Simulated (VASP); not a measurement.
# GePt under strain

Aim: follow the pressure of GePt through compression, expansion and shear. All runs use LDA. Left out of this account: at least 1 further run (fields: a reference on another mesh). The start is a cell from a database of measured crystal structures.

Calculated with VASP 6.6.1; LDA; plane waves and PAW (Ge_d, Pt).

## (1) Set-up

The structure is orthorhombic, space group Pnma (No. 62). The conventional cell has a = 5.719 Å, b = 3.697 Å, c = 6.084 Å, α = 90.00°, β = 90.00°, γ = 90.00°. Ge has 6 Pt at 2.48 to 2.65 Å nearest. Pt has 6 Ge at 2.48 to 2.65 Å nearest. Farther neighbours are not listed.

## (2) Bands, cell as listed

Levels along the symmetry lines show where the bands peak and cross; KPOINTS_OPT computes them in the converged potential. LDA, the lowest rung, knows the local density alone.

INCAR

```
SYSTEM = GePt
PREC = Accurate
ENCUT = 410
EDIFF = 1E-06
NELM = 100
ISMEAR = -1
SIGMA = 0.05
LREAL = .FALSE.
ALGO = Normal
GGA = CA
NBANDS = 71
LASPH = .TRUE.
LORBIT = 11
LWAVE = .FALSE.
LCHARG = .FALSE.
KPAR = 8
```

POSCAR

```
GePt
1.0
    5.7190000000      0.0000000000      0.0000000000
    0.0000000000      3.6970000000      0.0000000000
    0.0000000000      0.0000000000      6.0840000000
Ge Pt
4 4
Direct
    0.1850000000      0.2500000000      0.5900000000
    0.3150000000      0.7500000000      0.0900000000
    0.6850000000      0.2500000000      0.9100000000
    0.8150000000      0.7500000000      0.4100000000
    0.9995000000      0.2500000000      0.1908000000
    0.5005000000      0.7500000000      0.6908000000
    0.4995000000      0.2500000000      0.3092000000
    0.0005000000      0.7500000000      0.8092000000
```

KPOINTS

```
Automatic mesh
0
Gamma
5 8 5
0 0 0
```

KPOINTS_OPT

```
Line mode
12
Line-mode
Reciprocal
  0.00000000   0.00000000   0.00000000 GAMMA
  0.00000000  -0.50000000   0.00000000 X

  0.00000000  -0.50000000   0.00000000 X
 -0.50000000  -0.50000000   0.00000000 S

 -0.50000000  -0.50000000   0.00000000 S
 -0.50000000   0.00000000   0.00000000 Y

 -0.50000000   0.00000000   0.00000000 Y
  0.00000000   0.00000000   0.00000000 GAMMA

  0.00000000   0.00000000   0.00000000 GAMMA
  0.00000000   0.00000000  -0.50000000 Z

  0.00000000   0.00000000  -0.50000000 Z
  0.00000000  -0.50000000  -0.50000000 U

  0.00000000  -0.50000000  -0.50000000 U
 -0.50000000  -0.50000000  -0.50000000 R

 -0.50000000  -0.50000000  -0.50000000 R
 -0.50000000   0.00000000  -0.50000000 T

 -0.50000000   0.00000000  -0.50000000 T
  0.00000000   0.00000000  -0.50000000 Z

 -0.50000000   0.00000000   0.00000000 Y
 -0.50000000   0.00000000  -0.50000000 T

  0.00000000  -0.50000000  -0.50000000 U
  0.00000000  -0.50000000   0.00000000 X

 -0.50000000  -0.50000000   0.00000000 S
 -0.50000000  -0.50000000  -0.50000000 R
```

The projector-augmented-wave data sets are Ge_d and Pt (LDA family, release 64).

Launch:

```sh
> mpirun -np 8 vasp_std
```

The program printed:

```text
[banner, memory and clock lines left out]
running    8 mpi-ranks, on    1 nodes
 distrk:  each k-point on    1 cores,    8 groups
 distr:  one band on    1 cores,    1 groups

 POSCAR found type information on POSCAR GePt
 POSCAR found :  2 types and       8 ions
|                                                                             |
|           W    W    AA    RRRRR   N    N  II  N    N   GGGG   !!!           |
|           W    W   A  A   R    R  NN   N  II  NN   N  G    G  !!!           |
|           W    W  A    A  R    R  N N  N  II  N N  N  G       !!!           |
|           W WW W  AAAAAA  RRRRR   N  N N  II  N  N N  G  GGG   !            |
|           WW  WW  A    A  R   R   N   NN  II  N   NN  G    G                |
|           W    W  A    A  R    R  N    N  II  N    N   GGGG   !!!           |
|                                                                             |
|     For optimal performance we recommend to set                             |
|       NCORE = 2 up to number-of-cores-per-socket                            |
|     NCORE specifies how many cores store one orbital (NPAR=cpu/NCORE).      |
|     This setting can greatly improve the performance of VASP for DFT.       |
|     The default, NCORE=1 might be grossly inefficient on modern             |
|     multi-core architectures or massively parallel machines. Do your        |
|     Unfortunately you need to use the default for GW and RPA                |
|     calculations (for HF NCORE is supported but not extensively tested      |
|     yet).                                                                   |
|                                                                             |

 LDA part: xc-table for (Slater(with rela. corr.)+CA(PZ))
 , standard interpolation
 POSCAR, INCAR and KPOINTS ok, starting setup
 FFT: planning ... GRIDC
 FFT: planning ... GRID_SOFT
 FFT: planning ... GRID
 WAVECAR not read
 entering main loop
       N       E                     dE             d eps       ncg     rms          rms(c)
DAV:   1     0.106332654032E+04    0.10633E+04   -0.33272E+04  9175   0.299E+03
DAV:   2     0.143396737288E+03   -0.91993E+03   -0.84102E+03  6390   0.861E+02
DAV:   3    -0.446659954419E+02   -0.18806E+03   -0.17861E+03  6769   0.191E+02
DAV:   4    -0.566800912767E+02   -0.12014E+02   -0.11878E+02  7430   0.566E+01
DAV:   5    -0.569689968190E+02   -0.28891E+00   -0.28875E+00  7115   0.923E+00    0.223E+01
DAV:   6    -0.551376211872E+02    0.18314E+01   -0.46114E+00  7697   0.104E+01    0.103E+01
DAV:   7    -0.548837049178E+02    0.25392E+00   -0.39890E-01  8734   0.575E+00    0.534E+00
DAV:   8    -0.548130923830E+02    0.70613E-01   -0.12400E-01  7888   0.159E+00    0.589E-01
DAV:   9    -0.548114508781E+02    0.16415E-02   -0.10412E-02  8718   0.890E-01    0.315E-01
DAV:  10    -0.548109918048E+02    0.45907E-03   -0.23225E-03  8815   0.367E-01    0.659E-02
DAV:  11    -0.548109777996E+02    0.14005E-04   -0.14087E-04  7088   0.869E-02    0.239E-02
DAV:  12    -0.548109771381E+02    0.66145E-06   -0.11924E-05  8726   0.282E-02    0.472E-03
DAV:  13    -0.548109770027E+02    0.13541E-06   -0.10881E-06  4857   0.837E-03
   1 F= -.54810977E+02 E0= -.54802769E+02  d E =-.164163E-01
 Start KPOINTS_OPT (optional k-point list driver)
k-point batch [1-45\144]
       N       E                     dE             ncg
DAV:   1     0.345550318498E+05   -0.44048E+05     9140
DAV:   2    -0.746623902695E+04   -0.42021E+05     6398
DAV:   3    -0.158863775972E+05   -0.84201E+04     6739
DAV:   4    -0.164165955665E+05   -0.53022E+03     7412
DAV:   5    -0.164298915589E+05   -0.13296E+02     7060
DAV:   6    -0.164304545398E+05   -0.56298E+00     8155
DAV:   7    -0.164304745275E+05   -0.19988E-01     7406
DAV:   8    -0.164304756022E+05   -0.10747E-02     8279
DAV:   9    -0.164304756524E+05   -0.50232E-04     5592
DAV:  10    -0.164304756551E+05   -0.26451E-05     4422
DAV:  11    -0.164304756555E+05   -0.43077E-06     4085
[...]
k-point batch [136-144\144]
       N       E                     dE             ncg
DAV:   1     0.755205112186E+05   -0.19020E+05     1856
DAV:   2     0.673597092116E+05   -0.81608E+04     1278
DAV:   3     0.656899884252E+05   -0.16697E+04     1353
DAV:   4     0.655848402154E+05   -0.10515E+03     1444
DAV:   5     0.655821553775E+05   -0.26848E+01     1436
DAV:   6     0.655820471283E+05   -0.10825E+00     1554
DAV:   7     0.655820426814E+05   -0.44469E-02     1588
DAV:   8     0.655820424998E+05   -0.18158E-03     1559
DAV:   9     0.655820424939E+05   -0.58640E-05     1036
DAV:  10     0.655820424936E+05   -0.34284E-06      833
```

Wall time 46 s (8 MPI ranks of Intel Xeon 6975P-C (Granite Rapids), shared host); peak memory 3.7 GiB; 6 min of CPU time.

The logs omit lines about the potential files and the build; timing stands in the text.

OUTCAR, selected parts (step 2):

```text
ion  position               nearest neighbor table
   1  0.185  0.250  0.590-   7 2.48   8 2.51   8 2.51   5 2.65   6 2.65   6 2.65
   2  0.315  0.750  0.090-   8 2.48   7 2.51   7 2.51   6 2.65   5 2.65   5 2.65
   3  0.685  0.250  0.910-   5 2.48   6 2.51   6 2.51   7 2.65   8 2.65   8 2.65
   4  0.815  0.750  0.410-   6 2.48   5 2.51   5 2.51   8 2.65   7 2.65   7 2.65
   5  0.999  0.250  0.191-   3 2.48   4 2.51   4 2.51   1 2.65   2 2.65   2 2.65   7 2.95   7 2.95
                             8 2.97   8 2.97
   6  0.501  0.750  0.691-   4 2.48   3 2.51   3 2.51   2 2.65   1 2.65   1 2.65   8 2.95   8 2.95
                             7 2.97   7 2.97
   7  0.499  0.250  0.309-   1 2.48   2 2.51   2 2.51   3 2.65   4 2.65   4 2.65   5 2.95   5 2.95
                             6 2.97   6 2.97
   8  0.001  0.750  0.809-   2 2.48   1 2.51   1 2.51   4 2.65   3 2.65   3 2.65   6 2.95   6 2.95
                             5 2.97   5 2.97

  LATTYP: Found a simple orthorhombic cell.
 ALAT       =     3.6970000000
 B/A-ratio  =     1.5469299432
 C/A-ratio  =     1.6456586421

 Subroutine GETGRP returns: Found  8 space group operations
 (whereof  2 operations were pure point group operations)

The static configuration has the point symmetry S_2 .
 The point group associated with its full space group is D_2h.

 Found     45 irreducible k-points:

   k-points           NKPTS =     45   k-points in BZ     NKDIM =     45   number of bands    NBANDS=     71

   dimension x,y,z NGX =    40 NGY =   24 NGZ =   40
   dimension x,y,z NGXF=    80 NGYF=   48 NGZF=   80

   ENCUT  =  410.0 eV  30.13 Ry    5.49 a.u.   9.44  6.10 10.04*2*pi/ulx,y,z

   NELECT =      96.0000    total number of electrons

 k-points in reciprocal lattice and weights: Automatic mesh
   0.00000000  0.00000000  0.00000000       0.005
   0.20000000  0.00000000  0.00000000       0.010
   0.40000000  0.00000000  0.00000000       0.010
   0.00000000  0.12500000  0.00000000       0.010
   0.20000000  0.12500000  0.00000000       0.020
   0.40000000  0.12500000  0.00000000       0.020
   0.00000000  0.25000000  0.00000000       0.010
   0.20000000  0.25000000  0.00000000       0.020
   0.40000000  0.25000000  0.00000000       0.020
[...]
0.20000000  0.50000000  0.40000000       0.020
   0.40000000  0.50000000  0.40000000       0.020

 average (electrostatic) potential at core
       1 -70.9226       2 -70.9226       3 -70.9226       4 -70.9226       5 -65.1958
       6 -65.1958       7 -65.1958       8 -65.1958

 E-fermi :   9.6340

 k-point     1 :       0.0000    0.0000    0.0000
  band No.  band energies     occupation
    ...
     44       6.9196      2.00000
     45       7.1581      2.00000
     46       8.1242      2.00000
     47       8.2131      2.00000
     48       8.6549      2.00000
     49      10.2813      0.00000
     50      10.5467      0.00000
     51      12.6287      0.00000
     52      12.8263      0.00000
     53      13.0328      0.00000
    ...

 k-point     2 :       0.2000    0.0000    0.0000
  band No.  band energies     occupation
    ...
     44       6.9771      2.00000
     45       7.0281      2.00000
     46       7.9045      2.00000
     47       8.7114      2.00000
     48       8.8253      2.00000
     49      10.7278      0.00000
     50      11.0102      0.00000
     51      12.1808      0.00000
     52      12.4921      0.00000
     53      12.8548      0.00000
    ...

 k-point     3 :       0.4000    0.0000    0.0000
  band No.  band energies     occupation
    ...
     43       6.9026      2.00000
     44       6.9727      2.00000
     45       7.0376      2.00000
     46       7.3456      2.00000
     47       9.1894      1.99973
     48      10.1847      0.00003
     49      10.2235      0.00002
     50      11.6985      0.00000
     51      11.7131      0.00000
     52      12.0443      0.00000
    ...

  Total       -1.9287468     -1.1855444     -2.2677358      0.0000000      0.0000000      0.0000000
  in kB      -24.0229898    -14.7662310    -28.2451762      0.0000000      0.0000000      0.0000000
  external PRESSURE =     -22.3447990 kB  Pullay stress =       0.0000000 kB

  energy-cutoff  :      410.00
  volume of cell :      128.63
      direct lattice vectors                 reciprocal lattice vectors
     5.719000000  0.000000000  0.000000000     0.174855744  0.000000000  0.000000000
     0.000000000  3.697000000  0.000000000     0.000000000  0.270489586  0.000000000
     0.000000000  0.000000000  6.084000000     0.000000000  0.000000000  0.164365549

 POSITION                                       TOTAL-FORCE (eV/Angst)
 -----------------------------------------------------------------------------------
      1.05802      0.92425      3.58956         0.055145     -0.000000     -0.079810
      1.80148      2.77275      0.54756        -0.055145     -0.000000     -0.079810
      3.91752      0.92425      5.53644         0.055145      0.000000      0.079810
      4.66098      2.77275      2.49444        -0.055145     -0.000000      0.079810
      5.71614      0.92425      1.16083        -0.005108      0.000000     -0.008856
      2.86236      2.77275      4.20283         0.005108      0.000000     -0.008856
      2.85664      0.92425      1.88117        -0.005108      0.000000      0.008856
      0.00286      2.77275      4.92317         0.005108      0.000000      0.008856
 -----------------------------------------------------------------------------------
    total drift:                                0.000000     -0.000000      0.000000

  FREE ENERGIE OF THE ION-ELECTRON SYSTEM (eV)
  ---------------------------------------------------
  free  energy   TOTEN  =       -54.8109770027 eV

  energy  without entropy=      -54.7945607212  energy(sigma->0) =      -54.80276886

 total charge
# of ion       s       p       d       tot
------------------------------------------
    1        1.135   1.156  10.101  12.392
    2        1.135   1.156  10.101  12.392
    3        1.135   1.156  10.101  12.392
    4        1.135   1.156  10.101  12.392
    5        0.662   0.634   8.189   9.485
    6        0.662   0.634   8.189   9.485
    7        0.662   0.634   8.189   9.485
    8        0.662   0.634   8.189   9.485
--------------------------------------------------
tot          7.187   7.159  73.163  87.509

[... 3 further parts left out ...]
```

Spin-orbit coupling is off here; it can split and shift levels that hold much weight on Pt by tenths of an eV or more. At this level the cell is under a tension of 2.2 GPa, so at these settings it is away from equilibrium.

This step gave:

```
SCF cycles                             : 13
electrons                              : 96
bands                                  : 71
irreducible k-points                   : 45
symmetry operations                    : 8
free energy (TOTEN)                    : -54.8110 eV
energy at zero smearing                : -54.8028 eV
Fermi energy                           : 9.634 eV
pressure                               : -2.234 GPa
metallic, judged on the points sampled : yes
```

Electronic bands along the path, in eV, zero at the Fermi level; # counts the bands kept in this run:

```tsv
point	#22	#23	#24	#25	#26	#27	#28	#29
Γ	-2.48	-1.51	-1.42	-0.98	0.65	0.91	2.99	3.19
0.45 of the way	-2.38	-1.15	-1.08	-0.64	0.56	0.93	1.22	1.99
X	-2.56	-2.56	-1.65	-1.65	-0.14	-0.14	2.06	2.06
0.45 of the way	-2.31	-2.31	-1.76	-1.76	0.13	0.13	1.40	1.40
S	-1.93	-1.93	-1.93	-1.93	0.63	0.63	0.63	0.63
0.45 of the way	-1.78	-1.78	-1.15	-1.15	0.58	0.58	1.75	1.75
Y	-2.48	-2.48	0.02	0.02	1.31	1.31	2.26	2.26
0.55 of the way	-2.62	-1.81	-0.89	-0.64	1.12	1.56	2.39	2.80
Γ	-2.48	-1.51	-1.42	-0.98	0.65	0.91	2.99	3.19
0.55 of the way	-1.99	-1.70	-0.78	-0.36	1.08	1.20	2.32	2.33
Z	-1.86	-1.86	0.00	0.00	1.05	1.05	1.85	1.85
0.45 of the way	-1.79	-1.79	-0.93	-0.93	0.59	0.59	2.34	2.34
U	-2.52	-2.52	-2.15	-2.15	0.51	0.51	1.07	1.07
0.45 of the way	-2.53	-2.53	-2.45	-2.45	1.47	1.47	1.47	1.47
R	-2.49	-2.49	-2.49	-2.49	2.48	2.48	2.48	2.48
0.45 of the way	-1.31	-1.31	-0.86	-0.86	0.59	0.59	1.72	1.72
T	-1.41	-1.41	0.70	0.70	1.82	1.82	2.63	2.63
0.45 of the way	-1.50	-1.50	-0.02	-0.02	1.67	1.67	1.95	1.95
Z	-1.86	-1.86	0.00	0.00	1.05	1.05	1.85	1.85
jump to Y	-2.48	-2.48	0.02	0.02	1.31	1.31	2.26	2.26
0.45 of the way	-2.22	-2.22	0.34	0.34	1.73	1.73	1.91	1.91
T	-1.41	-1.41	0.70	0.70	1.82	1.82	2.63	2.63
jump to U	-2.52	-2.52	-2.15	-2.15	0.51	0.51	1.07	1.07
0.45 of the way	-2.46	-2.46	-2.01	-2.01	0.08	0.08	1.05	1.05
X	-2.56	-2.56	-1.65	-1.65	-0.14	-0.14	2.06	2.06
jump to S	-1.93	-1.93	-1.93	-1.93	0.63	0.63	0.63	0.63
```

Of the projections kept (Ge, Pt), the largest for each band there, as a share of the weight inside these atoms' spheres; weight between the spheres isn't counted:

```tsv
point	#22	#23	#24	#25	#26	#27	#28	#29
Γ	Pt 0.68	Ge 0.59	Pt 0.81	Pt 0.86	Pt 0.81	Pt 0.61	Ge 0.66	Ge 0.73
X	Pt 0.88	Pt 0.88	Pt 0.74	Pt 0.74	Pt 0.85	Pt 0.85	Pt 0.58	Pt 0.58
S	Pt 0.84	Pt 0.84	Pt 0.84	Pt 0.84	Pt 0.73	Pt 0.73	Pt 0.73	Pt 0.73
Y	Pt 0.98	Pt 0.98	Pt 0.55	Pt 0.55	Pt 0.55	Pt 0.55	Ge 0.54	Ge 0.54
Γ	Pt 0.68	Ge 0.59	Pt 0.81	Pt 0.86	Pt 0.81	Pt 0.61	Ge 0.66	Ge 0.73
Z	Pt 0.75	Pt 0.75	Pt 0.80	Pt 0.80	Pt 0.57	Pt 0.57	Ge 0.60	Ge 0.60
```

Force by atom:

```tsv
atom	x (eV/Å)	y (eV/Å)	z (eV/Å)	size
Ge1	0.0551	0.0000	-0.0798	0.0970
Ge2	-0.0551	0.0000	-0.0798	0.0970
Ge3	0.0551	0.0000	0.0798	0.0970
Ge4	-0.0551	0.0000	0.0798	0.0970
Pt5	-0.0051	0.0000	-0.0089	0.0102
Pt6	0.0051	0.0000	-0.0089	0.0102
Pt7	-0.0051	0.0000	0.0089	0.0102
Pt8	0.0051	0.0000	0.0089	0.0102
```

There is no gap at this level.

(Continued in part 2 of 4.)

[Lines on the potential files, build, host, timing and source positions are cut from VASP's logs without a mark.]

[Logs are printed without paths, hosts, clocks, repeated set-up lines and the standing remarks that a program may print on its own settings, such as how far it seeks lower states.]

[Hosts, paths, dates, database ids (printed as entryN), source tags and the programs' standing remarks are cut or masked in the printed files.]

[A measured line is paired with the nearest computed mode of its activity, which favours agreement.]

[In band tables of VASP the shares of atoms and orbitals are scaled to a sum of 1 inside the atoms' spheres.]
